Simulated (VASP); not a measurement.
# Si (Fd-3m) in VASP: further runs

Si is run at these levels: r2SCAN50, BLYP; tasks: single point.

Program: VASP 6.6.1. These are calculated values, not measurements. Logs are shortened: lines on timing, memory, paths and dates and some standing lists are left out, and cuts for length are marked.

### 1 The cell of the first run

The structure is cubic, space group Fd-3m (No. 227). The conventional cell has a = 5.480 Å, b = 5.480 Å, c = 5.480 Å, α = 90.00°, β = 90.00°, γ = 90.00°. Si (site symmetry -43m) has 4 Si at 2.37 Å within 3.1 Å.

### 2 Single point, r2SCAN50

Input file POSCAR:

```
Si
1.0
    0.0000000000      2.7398772164      2.7398772164
    2.7398772164      0.0000000000      2.7398772164
    2.7398772164      2.7398772164      0.0000000000
Si
2
Direct
    0.5000000000      0.5000000000      0.5000000000
    0.7500000000      0.7500000000      0.7500000000
```

Input file INCAR.step1:

```
PREC = Accurate
ENCUT = 520
EDIFF = 1E-5
ISMEAR = -1
SIGMA = 0.05
LREAL = F
LASPH = T
NELM = 80
ALGO = Normal
ISIF = 2
LWAVE = T
LCHARG = F
NBANDS = 11
GGA = PE
```

Input file INCAR.step2:

```
PREC = Accurate
ENCUT = 520
EDIFF = 1E-6
ISMEAR = -1
SIGMA = 0.05
LREAL = F
LASPH = T
NELM = 80
ALGO = Normal
ISIF = 2
LWAVE = F
LCHARG = F
METAGGA = R2SCAN
LHFCALC = T
AEXX = 0.5
LMIXTAU = T
PRECFOCK = Normal
NBANDS = 11
ISTART = 1
```

Input file KPOINTS:

```
Automatic mesh
0
Gamma
  4 4 4
```

Potentials or basis: VASP PAW PBE potentials, release 64 (Si).

The run is started by

```console
$ cat potpaw_PBE.64/Si/POTCAR > POTCAR
$ cp INCAR.step1 INCAR
$ mpirun -np 1 vasp_std > vasp.out
$ cp INCAR.step2 INCAR
$ mpirun -np 1 vasp_std > vasp.out
```

OUTCAR:

```text
PREC = Accurate
   ENCUT = 520
   EDIFF = 1E-6
   ISMEAR = -1
   LREAL = F
   LASPH = T
   NELM = 80
   ISIF = 2
   METAGGA = R2SCAN
   LHFCALC = T
   AEXX = 0.5
   PRECFOCK = Normal
   ISTART = 1

 ion  position               nearest neighbor table
   1  0.500  0.500  0.500-   2 2.37   2 2.37   2 2.37   2 2.37
   2  0.750  0.750  0.750-   1 2.37   1 2.37   1 2.37   1 2.37

  LATTYP: Found a face centered cubic cell.
 ALAT       =     5.4797544328

  Lattice vectors:

 A1 = (   0.0000000000,   2.7398772164,   2.7398772164)
 A2 = (   2.7398772164,   0.0000000000,   2.7398772164)
 A3 = (   2.7398772164,   2.7398772164,   0.0000000000)

Analysis of symmetry for initial positions (statically):
=====================================================================
 Subroutine PRICEL returns:
 Original cell was already a primitive cell.

 Routine SETGRP: Setting up the symmetry group for a
 face centered cubic supercell.

 Subroutine GETGRP returns: Found 48 space group operations
 (whereof 24 operations were pure point group operations)
 out of a pool of 48 trial point group operations.

The static configuration has the point symmetry T_d .
 The point group associated with its full space group is O_h .

Analysis of symmetry for dynamics (positions and initial velocities):
=====================================================================
 Subroutine PRICEL returns:
 Original cell was already a primitive cell.

 Routine SETGRP: Setting up the symmetry group for a
 face centered cubic supercell.

 Subroutine GETGRP returns: Found 48 space group operations
 (whereof 24 operations were pure point group operations)
 out of a pool of 48 trial point group operations.

The dynamic configuration has the point symmetry T_d .
 The point group associated with its full space group is O_h .

 Subroutine INISYM returns: Found 48 space group operations
 (whereof 24 operations are pure point group operations),
 and found     1 'primitive' translations

----------------------------------------------------------------------------------------

                                     Primitive cell

  volume of cell :      41.1361

  direct lattice vectors                    reciprocal lattice vectors
     0.000000000  2.739877216  2.739877216    -0.182489929  0.182489929  0.182489929
     2.739877216  0.000000000  2.739877216     0.182489929 -0.182489929  0.182489929
     2.739877216  2.739877216  0.000000000     0.182489929  0.182489929 -0.182489929

  length of vectors
     3.874771519  3.874771519  3.874771519     0.316081830  0.316081830  0.316081830

  position of ions in fractional coordinates (direct lattice)
     0.500000000  0.500000000  0.500000000
     0.750000000  0.750000000  0.750000000

  ion indices of the primitive-cell ions
   primitive index   ion index
                 1           1
                 2           2

----------------------------------------------------------------------------------------

 KPOINTS: Automatic mesh

Automatic generation of k-mesh.
 Grid dimensions read from file:
 generate k-points for:    4    4    4

 Generating k-lattice:

  Cartesian coordinates                     Fractional coordinates (reciprocal lattice)
    -0.045622482  0.045622482  0.045622482     0.250000000  0.000000000  0.000000000
     0.045622482 -0.045622482  0.045622482     0.000000000  0.250000000  0.000000000
     0.045622482  0.045622482 -0.045622482     0.000000000  0.000000000  0.250000000

  Length of vectors
     0.079020457  0.079020457  0.079020457

  Shift w.r.t. Gamma in fractional coordinates (k-lattice)
     0.000000000  0.000000000  0.000000000

 Subroutine IBZKPT returns following result:
 ===========================================

 Found      8 irreducible k-points:

 Following reciprocal coordinates:
            Coordinates               Weight
  0.000000  0.000000  0.000000      1.000000
  0.250000  0.000000  0.000000      8.000000
  0.500000  0.000000  0.000000      4.000000
  0.250000  0.250000  0.000000      6.000000
  0.500000  0.250000  0.000000     24.000000
 -0.250000  0.250000  0.000000     12.000000
  0.500000  0.500000  0.000000      3.000000
 -0.250000  0.500000  0.250000      6.000000
   k-points           NKPTS =      8   k-points in BZ     NKDIM =     64   number of bands    NBANDS=     11
   number of dos      NEDOS =    301   number of ions     NIONS =      2
   total plane-waves  NPLWV =  27000
   dimension x,y,z NGX =    30 NGY =   30 NGZ =   30
   dimension x,y,z NGXF=    60 NGYF=   60 NGZF=   60
   ions per type =               2
   NGX,Y,Z   is equivalent  to a cutoff of  12.87, 12.87, 12.87 a.u.
   NGXF,Y,Z  is equivalent  to a cutoff of  25.74, 25.74, 25.74 a.u.
 SYSTEM =  unknown system
   PREC   = accura    normal or accurate (medium, high low for compatibility)
   ISTART =      1    job   : 0-new  1-cont  2-samecut
   ICHARG =      0    charge: 1-file 2-atom 10-const
   ISPIN  =      1    spin polarized calculation?
   LNONCOLLINEAR =      F non collinear calculations
   LSORBIT =      F    spin-orbit coupling
   LASPH  =      T    aspherical Exc in radial PAW
   ENCUT  =  520.0 eV  38.22 Ry    6.18 a.u.   7.20  7.20  7.20*2*pi/ulx,y,z
   NELM   =     80;   NELMIN=  2; NELMDL=  0     # of ELM steps
   EDIFF  = 0.1E-05   stopping-criterion for ELM
   LREAL  =      F    real-space projection
   EDIFFG = 0.1E-04   stopping-criterion for IOM
   NSW    =      0    number of steps for IOM
   IBRION =     -1    ionic relax: 0-MD 1-quasi-New 2-CG
   NFREE  =      0    steps in history (QN), initial steepest desc. (CG)
   ISIF   =      2    stress and relaxation
   ISYM   =      3    0-nonsym 1-usesym 2-fastsym
   POTIM  = 0.5000    time-step for ionic-motion
   TEBEG  =    0.0;   TEEND  =   0.0 temperature during run
   PSTRESS=    0.0 pullay stress
   NELECT =       8.0000    total number of electrons
   NUPDOWN=      -1.0000    fix difference up-down
   EMIN   =  10.00;   EMAX   =-10.00  energy-range for DOS
   EFERMI =   0.00;   METHOD = LEGACY
   ISMEAR =    -1;   SIGMA  =   0.05  broadening in eV -4-tet -1-fermi 0-gaus
   EFERMI_NEDOS =   21; number of points for ismear=-14 and -15
   IALGO  =     38    algorithm
   IMIX   =      1    mixing-type and parameters
     AMIX     =   0.40;   BMIX     =  1.00
     AMIX_MAG =   1.60;   BMIX_MAG =  1.00
  volume/ion in A,a.u.               =      20.57       138.80
  Fermi-wavevector in a.u.,A,eV,Ry     =   0.948485  1.792376 12.240121  0.899623
  Thomas-Fermi vector in A             =   2.076678
   LORBIT       =      0    0 simple, 1 ext, 2 COOP (PROOUT), +10 PAW based schemes
   METAGGA = R2SCAN    functional components
   LHFCALC =     T    Hartree Fock is set to
   PRECFOCK=normal    Normal, Fast or Accurate (Low or Medium for compatibility)
   ENCUT4O =  -1.0   cutoff for four orbital integrals eV
   NKREDX  =     1    reduce k-point grid by
   NKREDY  =     1    reduce k-point grid by
   NKREDZ  =     1    reduce k-point grid by
   AEXX    =    0.5000 exact exchange contribution
   HFSCREEN=    0.0000 screening length (either q_TF or 0.3 A-1)
   HFSCREENC=   0.0000 screening length for correlation (either q_TF or 0.3 A-1)
   ENCUTFOCK=  -1.0 apply spherical cutoff to Coloumb kernel
   IVDW    =     0    specifies the selected vdW correction
   LEPSILON=     F    determine dielectric tensor
   LRPA    =     F    only Hartree local field effects (RPA)
 non-spin polarized calculation
  energy-cutoff  :      520.00
  volume of cell :       41.14
 maximum number of plane-waves:      1124
 NGX is ok and might be reduce to    30
  NGX = 24; NGY = 24; NGZ = 24

 number of electron       8.0000001 magnetization

 Free energy of the ion-electron system (eV)
  ---------------------------------------------------
  ext. energy  EPLUGINS =         0.00000000
  ---------------------------------------------------
  free energy    TOTEN  =       -19.54730519 eV

  energy without entropy =      -19.54730519  energy(sigma->0) =      -19.54730519

 E-fermi :   5.1893     XC(G=0):  -5.4845

 val. band max:        4.0794754981   @ k =   0.0000   0.0000   0.0000
 cond. band min:       7.5632066524   @ k =   0.5000   0.5000   0.0000
 fundamental gap:      3.4837311543
 Fermi energy:         5.1893276426

 k-point     1 :       0.0000    0.0000    0.0000
  band No.  band energies     occupation
      1     -10.5030      2.00000
      2       4.0795      2.00000
      3       4.0795      2.00000
      4       4.0795      2.00000
      5       9.6985      0.00000
      6       9.6985      0.00000
      7       9.6985      0.00000
      8      10.6196      0.00000
      9      15.2861      0.00000
     10      15.5668      0.00000
     11      15.5668      0.00000

 k-point     2 :       0.2500    0.0000    0.0000
  band No.  band energies     occupation
      1      -9.5411      2.00000
      2      -0.5681      2.00000
      3       3.2138      2.00000
      4       3.2138      2.00000
      5       9.0687      0.00000
      6      10.7756      0.00000
      7      10.7756      0.00000
      8      14.5190      0.00000
      9      14.9111      0.00000
     10      14.9111      0.00000
     11      16.4867      0.00000

 k-point     3 :       0.5000    0.0000    0.0000
  band No.  band energies     occupation
      1      -7.6961      2.00000
      2      -4.3572      2.00000
      3       2.6470      2.00000
      4       2.6470      2.00000
      5       8.5115      0.00000
      6      10.5987      0.00000
      7      10.5987      0.00000
      8      15.1736      0.00000
      9      18.7468      0.00000
     10      18.7468      0.00000
     11      19.2388      0.00000
[... 43 lines left out ...]
 k-point     7 :       0.5000    0.5000    0.0000
  band No.  band energies     occupation
      1      -5.4640      2.00000
      2      -5.4640      2.00000
      3       0.6692      2.00000
      4       0.6692      2.00000
      5       7.5632      0.00000
      6       7.5632      0.00000
      7      18.3632      0.00000
      8      18.3632      0.00000
      9      19.1796      0.00000
     10      19.1796      0.00000
     11      20.8573      0.00000

 k-point     8 :      -0.2500    0.5000    0.2500
  band No.  band energies     occupation
      1      -5.2724      2.00000
      2      -5.2724      2.00000
      3      -0.3852      2.00000
      4      -0.3852      2.00000
      5      11.4964      0.00000
      6      11.4964      0.00000
      7      12.5237      0.00000
      8      12.5237      0.00000
      9      18.8189      0.00000
     10      18.8189      0.00000
     11      21.3486      0.00000

------------------------ aborting loop because EDIFF is reached ----------------------------------------

  FORCE on cell =-STRESS in cart. coord.  units (eV):
  Direction    XX          YY          ZZ          XY          YZ          ZX
  --------------------------------------------------------------------------------------
  -------------------------------------------------------------------------------------
  Total       -1.0710345     -1.0710345     -1.0710345     -0.0000000      0.0000000     -0.0000000
  in kB      -41.7148568    -41.7148568    -41.7148568     -0.0000000      0.0000000     -0.0000000
  external PRESSURE =     -41.7148568 kB  Pullay stress =       0.0000000 kB

 VOLUME and BASIS-vectors are now :
 -----------------------------------------------------------------------------
  energy-cutoff  :      520.00
  volume of cell :       41.14
      direct lattice vectors                 reciprocal lattice vectors
     0.000000000  2.739877216  2.739877216    -0.182489929  0.182489929  0.182489929
     2.739877216  0.000000000  2.739877216     0.182489929 -0.182489929  0.182489929
     2.739877216  2.739877216  0.000000000     0.182489929  0.182489929 -0.182489929

 POSITION                                       TOTAL-FORCE (eV/Angst)
 -----------------------------------------------------------------------------------
      2.73988      2.73988      2.73988        -0.000000     -0.000000     -0.000000
      4.10982      4.10982      4.10982         0.000000      0.000000      0.000000
 -----------------------------------------------------------------------------------
    total drift:                                0.000000     -0.000000      0.000000

  FREE ENERGIE OF THE ION-ELECTRON SYSTEM (eV)
  ---------------------------------------------------
  free  energy   TOTEN  =       -19.5473051905 eV

  energy  without entropy=      -19.5473051904  energy(sigma->0) =      -19.54730519
```

Wall time 5.6 min (1 thread of Intel Xeon Platinum 8488C (Sapphire Rapids), shared host); peak memory 0.16 GiB.

Results:

| Quantity | Value |
| --- | --- |
| Free energy | -19.5473 eV |
| Pressure | -4.2 GPa |
| Band gap on the k mesh | 3.48 eV, indirect (least direct gap 5.62 eV) |

Caveat: the k points lie up to 0.50 Å⁻¹ apart; the PAW data sets were made with another functional, which shifts forces and pressure a little. A k mesh can miss the band edges.

[end of part 1 of 2]
